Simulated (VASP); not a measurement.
# CdBr under several levels and settings, part 3 of 3

Several runs on CdBr, each with its own level, job or cell. The cell is invented: other elements were put on sites of a known structure type. It may not be a known or stable phase. Left out of this account: 3 further runs (core levels: it ended without a result to show; density of states: its DOS was misread; orbitals: starting orbitals for a run that is left out).

VASP 6.6.1, plane waves and PAW; the level of theory is named at each step.

So far, pressure (GPa): step 2 (relaxation of the start cell) -0.0205; step 3 (second relaxation) 0.0291; step 4 (reference run) 0.00327.

## 6. Relaxing cell and atoms (r2SCAN, through ASE)

This step: r2SCAN, spin-polarised from a ferromagnetic start; plane waves and PAW (Cd, Br); invented cell (VASP 6.6.1).

The start need not lie at this functional's minimum. ISIF = 3 frees volume, shape and positions, and EDIFFG sets the threshold on forces and stress at which the search stops. r2SCAN adds the kinetic-energy density, costs more than a GGA and is run with LASPH.

The input, run.py:

```python
import numpy as np
from ase.calculators.vasp import Vasp
from ase.io import read

atoms = read('CdBr.cif')

calc = Vasp(
    xc='r2scan',
    pp='PBE',
    prec='Accurate',
    encut=400,
    ediff=1e-06,
    nelm=100,
    ismear=0,
    sigma=0.01,
    lreal=False,
    algo='Normal',
    lasph=True,
    ispin=2,
    lorbit=11,
    lwave=False,
    lcharg=False,
    ibrion=2,
    nsw=60,
    isif=3,
    ediffg=-0.01,
    pp_version='64',
    setups={'Cd': '', 'Br': ''},
    kpts=(6, 6, 6),
    gamma=True,
    txt='vasp.out',
    magmom=[0.5, 0.0],
)
atoms.calc = calc

print("energy (eV):", round(atoms.get_potential_energy(), 6))
print("Fermi level (eV):", round(calc.get_fermi_level(), 4))
print("forces (eV/A):")
print(np.round(atoms.get_forces(), 4))
print("stress (GPa, Voigt, tension positive):", np.round(atoms.get_stress() * 160.21766, 3))
print("magnetic moment (muB):", round(atoms.get_magnetic_moment(), 3))
print("cell (A, degrees):", np.round(atoms.cell.cellpar(), 4))
print("volume (A^3):", round(atoms.get_volume(), 4))
print("positions:")
print(np.round(atoms.get_scaled_positions(), 5))
```

The input, CdBr.cif:

```cif
data_CdBr
_cell_length_a 3.59506908
_cell_length_b 3.59506908
_cell_length_c 3.59506908
_cell_angle_alpha 90.00000000
_cell_angle_beta 90.00000000
_cell_angle_gamma 90.00000000
_space_group_name_H-M_alt 'P1'
_space_group_name_Hall 'P 1'
_space_group_IT_number 1
loop_
_space_group_symop_operation_xyz
'x,y,z'
loop_
_atom_site_label
_atom_site_type_symbol
_atom_site_symmetry_multiplicity
_atom_site_Wyckoff_symbol
_atom_site_fract_x
_atom_site_fract_y
_atom_site_fract_z
_atom_site_occupancy
Cd1 Cd 1 a 0.0000000000 0.0000000000 0.0000000000 1
Br1 Br 1 a 0.5000000000 0.5000000000 0.5000000000 1
```

The projector-augmented-wave data sets are Cd and Br (PBE family, release 64).

The run is started by

```
export ASE_VASP_COMMAND="mpirun -np 1 vasp_std"
python run.py
```

Output:

```text
energy (eV): -33.88349
Fermi level (eV): 2.6902
forces (eV/A):
[[ 0. -0.  0.]
 [-0.  0.  0.]]
stress (GPa, Voigt, tension positive): [ 0.049  0.049  0.049  0.     0.    -0.   ]
magnetic moment (muB): 0.296
cell (A, degrees): [ 3.7125  3.7125  3.7125 90.     90.     90.    ]
volume (A^3): 51.1697
positions:
[[0.  0.  0. ]
 [0.5 0.5 0.5]]
```

Wall time 1.9 min (1 MPI rank of Intel Xeon Platinum 8488C (Sapphire Rapids), shared host); peak memory 0.16 GiB.

The INCAR that ASE wrote:

```
ENCUT = 400.000000
SIGMA = 0.010000
EDIFF = 1.00e-06
EDIFFG = -1.00e-02
ALGO = Normal
METAGGA = R2SCAN
PREC = Accurate
IBRION = 2
ISIF = 3
ISMEAR = 0
ISPIN = 2
LORBIT = 11
NELM = 100
NSW = 60
MAGMOM = 1*0.5000 1*0.0000
LASPH = .TRUE.
LCHARG = .FALSE.
LWAVE = .FALSE.
LREAL = .FALSE.
```

ASE turned this into the KPOINTS:

```
KPOINTS created by Atomic Simulation Environment
0
Gamma
6 6 6
0 0 0
```

vasp.out:

```text
[banner, memory and clock lines left out]
running    1 mpi-ranks, on    1 nodes
 distrk:  each k-point on    1 cores,    1 groups
 distr:  one band on    1 cores,    1 groups

 POSCAR found type information on POSCAR CdBr
 POSCAR found :  2 types and       2 ions
 [... a notice as in an earlier step ...]

 LDA part: xc-table for (None), standard interpolation
 POSCAR, INCAR and KPOINTS ok, starting setup
 FFT: planning ... GRIDC
 FFT: planning ... GRID_SOFT
 FFT: planning ... GRID
 WAVECAR not read
 entering main loop
       N       E                     dE             d eps       ncg     rms          rms(c)
DAV:   1     0.721707698186E+02    0.72171E+02   -0.85839E+03  1096   0.109E+03
DAV:   2    -0.342336362831E+02   -0.10640E+03   -0.10121E+03  1190   0.289E+02
DAV:   3    -0.388665837086E+02   -0.46329E+01   -0.45801E+01  1145   0.624E+01
DAV:   4    -0.388845123933E+02   -0.17929E-01   -0.17927E-01  1190   0.392E+00
DAV:   5    -0.388845884755E+02   -0.76082E-04   -0.76080E-04  1165   0.243E-01    0.689E+00
DAV:   6    -0.338689677979E+02    0.50156E+01   -0.29906E+00  1055   0.262E+01    0.571E+00
DAV:   7    -0.338263729723E+02    0.42595E-01   -0.14470E-01  1140   0.511E+00    0.293E+00
DAV:   8    -0.338258692916E+02    0.50368E-03   -0.57588E-02  1070   0.301E+00    0.115E+00
DAV:   9    -0.338275829506E+02   -0.17137E-02   -0.23091E-03  1165   0.500E-01    0.356E-01
DAV:  10    -0.338283562464E+02   -0.77330E-03   -0.11927E-03  1075   0.340E-01    0.157E-01
DAV:  11    -0.338283747514E+02   -0.18505E-04   -0.32679E-04  1110   0.191E-01    0.731E-02
DAV:  12    -0.338283827310E+02   -0.79796E-05   -0.89342E-05  1085   0.936E-02    0.240E-02
DAV:  13    -0.338283865149E+02   -0.37839E-05   -0.70863E-06  1190   0.345E-02    0.117E-02
DAV:  14    -0.338283903977E+02   -0.38829E-05   -0.13495E-05  1085   0.476E-02    0.115E-02
DAV:  15    -0.338283898582E+02    0.53955E-06   -0.11295E-06   565   0.146E-02
   1 F= -.33828390E+02 E0= -.33828318E+02  d E =-.338284E+02  mag=     0.1666
 curvature:   0.00 expect dE= 0.000E+00 dE for cont linesearch  0.000E+00
 trial: gam= 0.00000 g(F)=  0.000E+00 g(S)=  0.107E+00 ort = 0.000E+00 (trialstep = 0.100E+01)
 search vector abs. value=  0.107E+00
 bond charge predicted
       N       E                     dE             d eps       ncg     rms          rms(c)
DAV:   1    -0.350661922758E+02   -0.12378E+01   -0.28968E+01  1040   0.707E+01    0.102E+01
DAV:   2    -0.340008382717E+02    0.10654E+01   -0.25301E+00  1090   0.215E+01    0.302E+00
DAV:   3    -0.339021855813E+02    0.98653E-01   -0.27548E-01  1055   0.631E+00    0.284E+00
DAV:   4    -0.338832070998E+02    0.18978E-01   -0.36156E-02  1060   0.174E+00    0.791E-01
DAV:   5    -0.338831223670E+02    0.84733E-04   -0.11841E-03  1120   0.327E-01    0.297E-01
DAV:   6    -0.338831361649E+02   -0.13798E-04   -0.18917E-04  1085   0.126E-01    0.993E-02
DAV:   7    -0.338831840655E+02   -0.47901E-04   -0.98318E-05  1080   0.847E-02    0.379E-02
DAV:   8    -0.338831889645E+02   -0.48990E-05   -0.66794E-06  1090   0.297E-02    0.159E-02
DAV:   9    -0.338831915198E+02   -0.25553E-05   -0.10685E-06   665   0.932E-03    0.324E-03
DAV:  10    -0.338831919582E+02   -0.43836E-06   -0.22636E-07   525   0.444E-03
   2 F= -.33883192E+02 E0= -.33883114E+02  d E =-.548021E-01  mag=     0.2963
 trial-energy change:   -0.054802  1 .order   -0.058011   -0.107354   -0.008668
 step:   1.1122(harm=  1.0878)  dis= 0.00000  next Energy=   -33.883674 (dE=-0.553E-01)
 bond charge predicted
       N       E                     dE             d eps       ncg     rms          rms(c)
DAV:   1    -0.338986063876E+02   -0.15415E-01   -0.35459E-01  1045   0.739E+00    0.965E-01
DAV:   2    -0.338849388375E+02    0.13668E-01   -0.35537E-02  1060   0.257E+00    0.281E-01
DAV:   3    -0.338837410861E+02    0.11978E-02   -0.38032E-03  1060   0.700E-01    0.246E-01
DAV:   4    -0.338835733742E+02    0.16771E-03   -0.27636E-04  1065   0.143E-01    0.795E-02
DAV:   5    -0.338835692404E+02    0.41338E-05   -0.10720E-05  1105   0.308E-02    0.259E-02
DAV:   6    -0.338835687353E+02    0.50516E-06   -0.42816E-06  1040   0.180E-02
   3 F= -.33883569E+02 E0= -.33883490E+02  d E =-.551789E-01  mag=     0.2963
 curvature:  -0.50 expect dE=-0.899E-05 dE for cont linesearch -0.899E-05
 trial: gam= 0.00000 g(F)=  0.174E-66 g(S)=  0.179E-04 ort =-0.139E-02 (trialstep = 0.102E+01)
 search vector abs. value=  0.179E-04
 reached required accuracy - stopping structural energy minimisation
```

Parts of OUTCAR (step 6):

```text
   ENCUT  =  400.0 eV  29.40 Ry    5.42 a.u.   5.86  5.86  5.86*2*pi/ulx,y,z

   NELECT =      19.0000    total number of electrons

 E-fermi :   2.6902

 spin component 1
 k-point     1 :       0.0000    0.0000    0.0000
  band No.  band energies     occupation
    ...
      6      -6.1612      1.00000
      7      -0.7177      1.00000
      8      -0.7177      1.00000
      9      -0.7177      1.00000
     10      -0.2833      1.00000
     11       8.7302      0.00000
     12       8.7302      0.00000
     13      11.5920      0.00000

 k-point     2 :       0.1667    0.0000    0.0000
  band No.  band energies     occupation
    ...
      6      -6.1578      1.00000
      7      -2.1780      1.00000
      8      -0.5617      1.00000
      9      -0.5617      1.00000
     10       1.1132      1.00000
     11       8.4221      0.00000
     12       8.9143      0.00000
     13      10.7726      0.00000

  Total       -0.0157296     -0.0157296     -0.0157296      0.0000000     -0.0000000     -0.0000000
  in kB       -0.4925095     -0.4925095     -0.4925095      0.0000000     -0.0000000     -0.0000000
  external PRESSURE =      -0.4925095 kB  Pullay stress =       0.0000000 kB

 POSITION                                       TOTAL-FORCE (eV/Angst)
 -----------------------------------------------------------------------------------
      0.00000      0.00000      0.00000         0.000000     -0.000000      0.000000
      1.85627      1.85627      1.85627        -0.000000      0.000000      0.000000
 -----------------------------------------------------------------------------------
    total drift:                                0.000000      0.000000     -0.000000

  FREE ENERGIE OF THE ION-ELECTRON SYSTEM (eV)
  ---------------------------------------------------
  free  energy   TOTEN  =       -33.8835687353 eV

  energy  without entropy=      -33.8834120159  energy(sigma->0) =      -33.88349038

 magnetization (x)
# of ion       s       p       d       tot
------------------------------------------
    1        0.112   0.005  -0.003   0.114
    2        0.005   0.054   0.003   0.063
--------------------------------------------------
tot          0.117   0.059   0.001   0.177

[... 4 parts as in an earlier step ...]

[... 18 further parts left out ...]
```

The PAW data sets were made with PBE, which is usual practice but a small mismatch for other functionals. After so large a change of volume the plane waves of the start cell no longer fit, so the final stress carries a basis-set error. The run keeps the 48 symmetry operations of its start, so it cannot find a distortion of lower symmetry.

The steps of the relaxation:

```
step  energy less that of the first step (eV)  largest force (eV/Å)  pressure (GPa)  volume (Å³)
   1                                   0.0000                0.0000            4.20        46.46
   2                                  -0.0548                0.0000            0.31        50.68
   3                                  -0.0552                0.0000           -0.05        51.17
```

```
conventional cell, symmetrised  before  after   change
                         a (Å)   3.595  3.713   +3.3 %
                         b (Å)   3.595  3.713   +3.3 %
                         c (Å)   3.595  3.713   +3.3 %
              volume (Å³/atom)   23.23  25.58  +10.1 %
```

The relaxed structure:

```xyz
2
Lattice="3.7125 0.0000 0.0000 0.0000 3.7125 0.0000 0.0000 0.0000 3.7125" Properties=species:S:1:pos:R:3 pbc="T T T"
Cd    0.0000    0.0000    0.0000
Br    1.8563    1.8563    1.8563
```

Numbers from this step:

```yaml
free_energy_toten: -33.88 eV
energy_at_zero_smearing: -33.88 eV
fermi_energy: 2.690 eV
pressure: -0.04925 GPa
moment_of_the_cell_from_the_last_line_of_the_log: 0.2963 μB
scf_cycles_over_all_ionic_steps: 31
```

Spin moment in the PAW sphere by atom:

```
atom  spin moment in the PAW sphere (μB)
 Cd1                               0.114
 Br2                               0.063
```

It ends with forces that vanish by symmetry and a pressure of -0.05 GPa.

## 7. Total and projected DOS (TB-mBJ)

This step: TB-mBJ; plane waves and PAW (Cd, Br); invented cell (VASP 6.6.1).

Here the states are counted by energy and projected on the atoms. The mesh is finer than in the run before. TB-mBJ is a local potential fitted to gaps: it costs far less than a hybrid but gives no energy.

The input, INCAR:

```
SYSTEM = CdBr
PREC = Accurate
ENCUT = 400
EDIFF = 1E-06
NELM = 150
ISMEAR = -5
SIGMA = 0.02
LREAL = .FALSE.
ALGO = Normal
METAGGA = MBJ
LASPH = .TRUE.
LORBIT = 11
LWAVE = .FALSE.
LCHARG = .FALSE.
NEDOS = 2001
```

The input, POSCAR:

```
CdBr
1.0
    3.7515696700      0.0000000000      0.0000000000
    0.0000000000      3.7515696700      0.0000000000
    0.0000000000      0.0000000000      3.7515696700
Cd Br
1 1
Direct
    0.0000000000      0.0000000000      0.0000000000
    0.5000000000      0.5000000000      0.5000000000
```

The input, KPOINTS:

```
Automatic mesh
0
Gamma
9 9 9
0 0 0
```

The run is started by

```
mpirun -np 1 vasp_std
```

Output:

```text
[... set-up lines as in an earlier step ...]
 entering main loop
       N       E                     dE             d eps       ncg     rms          rms(c)
DAV:   1     0.509749754553E+03    0.50975E+03   -0.80761E+03   950   0.105E+03
DAV:   2     0.407333991305E+03   -0.10242E+03   -0.98329E+02  1065   0.280E+02
DAV:   3     0.402831095473E+03   -0.45029E+01   -0.44890E+01  1005   0.598E+01
DAV:   4     0.402813511943E+03   -0.17584E-01   -0.17572E-01  1100   0.380E+00
[...]
DAV:   8     0.402006763798E+03   -0.34916E+00   -0.78919E-02  1025   0.329E+00    0.173E+01
DAV:   9     0.402783522592E+03    0.77676E+00   -0.44933E-01   920   0.735E+00    0.885E+00
DAV:  10     0.401911356253E+03   -0.87217E+00   -0.12895E+00   910   0.113E+01    0.219E+01
[... 130 further cycles ...]
DAV: 141     0.421962082775E+03    0.42896E+02   -0.85691E+02   995   0.213E+02    0.158E+02
DAV: 142     0.436429489020E+03    0.14467E+02   -0.16192E+02   960   0.969E+01    0.111E+02
DAV: 143     0.419160860599E+03   -0.17269E+02   -0.14246E+02   965   0.135E+02    0.174E+02
DAV: 144     0.432863837286E+03    0.13703E+02   -0.16951E+02   910   0.109E+02    0.101E+02
[...]
DAV: 148     0.424362674067E+03   -0.34319E+01   -0.21550E+01   935   0.558E+01    0.159E+02
DAV: 149     0.427127905250E+03    0.27652E+01   -0.37853E+01   910   0.526E+01    0.387E+01
DAV: 150     0.426845178478E+03   -0.28273E+00   -0.79165E+00  1083   0.293E+01
 -----------------------------------------------------------------------------
|                                                                             |
|           W    W    AA    RRRRR   N    N  II  N    N   GGGG   !!!           |
|           W    W   A  A   R    R  NN   N  II  NN   N  G    G  !!!           |
|           W    W  A    A  R    R  N N  N  II  N N  N  G       !!!           |
|           W WW W  AAAAAA  RRRRR   N  N N  II  N  N N  G  GGG   !            |
|           WW  WW  A    A  R   R   N   NN  II  N   NN  G    G                |
|           W    W  A    A  R    R  N    N  II  N    N   GGGG   !!!           |
|                                                                             |
|     The electronic self-consistency was not achieved in the given           |
|     number of steps (NELM). The forces and other quantities evaluated       |
|     might not be reliable so examine the results carefully. If you find     |
|     spurious results, we suggest increasing NELM, if you were close to      |
|     convergence or switching to a different ALGO or adjusting the           |
|     density mixing parameters otherwise.                                    |
|                                                                             |
 -----------------------------------------------------------------------------

   1 F= 0.42684518E+03 E0= 0.42684518E+03  d E =0.000000E+00
 -----------------------------------------------------------------------------
|                                                                             |
|           W    W    AA    RRRRR   N    N  II  N    N   GGGG   !!!           |
|           W    W   A  A   R    R  NN   N  II  NN   N  G    G  !!!           |
|           W    W  A    A  R    R  N N  N  II  N N  N  G       !!!           |
|           W WW W  AAAAAA  RRRRR   N  N N  II  N  N N  G  GGG   !            |
|           WW  WW  A    A  R   R   N   NN  II  N   NN  G    G                |
|           W    W  A    A  R    R  N    N  II  N    N   GGGG   !!!           |
|                                                                             |
|     Tetrahedron method does not include variations of the Fermi             |
|     occupations, so forces and stress will be inaccurate. We suggest        |
|     using a different smearing scheme ISMEAR = 1 or 2 for metals in         |
|     relaxations.                                                            |
|                                                                             |
 -----------------------------------------------------------------------------
```

It took 2.9 min on 1 MPI rank; peak memory 0.16 GiB.

OUTCAR, selected parts (step 7):

```text
 k-point     1 :       0.0000    0.0000    0.0000
  band No.  band energies     occupation
    ...
      6       0.5540      2.00000
      7       7.3197      2.00000
      8       7.3200      2.00000
      9       7.3200      2.00000
     10       9.7198      2.00000
     11      21.5616      0.00000
     12      21.5623      0.00000
     13      21.5639      0.00000

  Total      -37.0593787    -37.0593787    -37.0593787     -0.0000000     -0.0000000      0.0000000
  in kB    -1124.5264316  -1124.5264316  -1124.5264316     -0.0000000     -0.0000000      0.0000000
  external PRESSURE =   -1124.5264316 kB  Pullay stress =       0.0000000 kB

  FREE ENERGIE OF THE ION-ELECTRON SYSTEM (eV)
  ---------------------------------------------------
  free  energy   TOTEN  =       426.8451784783 eV

  energy  without entropy=      426.8451784783  energy(sigma->0) =      426.84517848

[... 7 parts as in an earlier step ...]

[... 13 further parts left out ...]
[key lines of the parts left out:]
E-fermi :  11.6139
```

EDIFF was not reached within NELM cycles, so the run counts as unconverged.

At the end rms(c) stands at 4e+00, with no steady fall over the second half of the cycles shown.

## 8. What came out

* relaxed volume (PBE, 6×6×6 mesh): 26.40 Å³/atom
* relaxed conventional cell a, b, c (PBE, 6×6×6 mesh): 3.752, 3.752, 3.752 Å
* space group after relaxing, within 0.02 Å (lengths above averaged to it): Pm-3m (No. 221)
* pressure (PBE, 6×6×6 mesh): 0.00327 GPa
* relaxed volume (r2SCAN, 6×6×6 mesh, cell compressed, ferromagnetic start): 25.58 Å³/atom
* relaxed conventional cell a, b, c (r2SCAN, 6×6×6 mesh, cell compressed, ferromagnetic start): 3.713, 3.713, 3.713 Å
* space group after relaxing, within 0.02 Å (held by the run) (r2SCAN, 6×6×6 mesh, cell compressed, ferromagnetic start): Pm-3m (No. 221)

In words: Total energies from different functionals or data sets have different zeros and can't be compared. Not obtained: self-consistent run (PBEsol, atoms displaced), changed input, because the run crashed. Not obtained: total and projected DOS (TB-mBJ), because the run did not converge. Relaxation of the start cell: The cell shrank by 2.5 % in volume. Second relaxation: The cell shrank by 1.2 % in volume. Relaxing cell and atoms (r2SCAN, cell compressed, through ASE): The cell grew by 10.1 % in volume. Relaxing cell and atoms (r2SCAN, cell compressed, through ASE): Of the spin moment in the PAW sphere by atom, the largest in size is 0.114 μB, on Cd1. Spin-orbit coupling is left out; it would split some degenerate bands. The k-sampling is coarse for a metal, so the Fermi level, moments, pressures and the shape of the cell carry errors. With an odd electron count and no spin the cell is a metal by construction. No search among competing phases was made. All values are for a static lattice at zero temperature.

[Lines on the potential files, build, host, timing and source positions are cut from VASP's logs without a mark.]

[Logs are printed without paths, hosts, clocks, repeated set-up lines and the standing remarks that a program may print on its own settings, such as how far it seeks lower states.]

[Hosts, paths, dates, database ids (printed as entryN), source tags and the programs' standing remarks are cut or masked in the printed files.]

[A measured line is paired with the nearest computed mode of its activity, which favours agreement.]

[In band tables of VASP the shares of atoms and orbitals are scaled to a sum of 1 inside the atoms' spheres.]
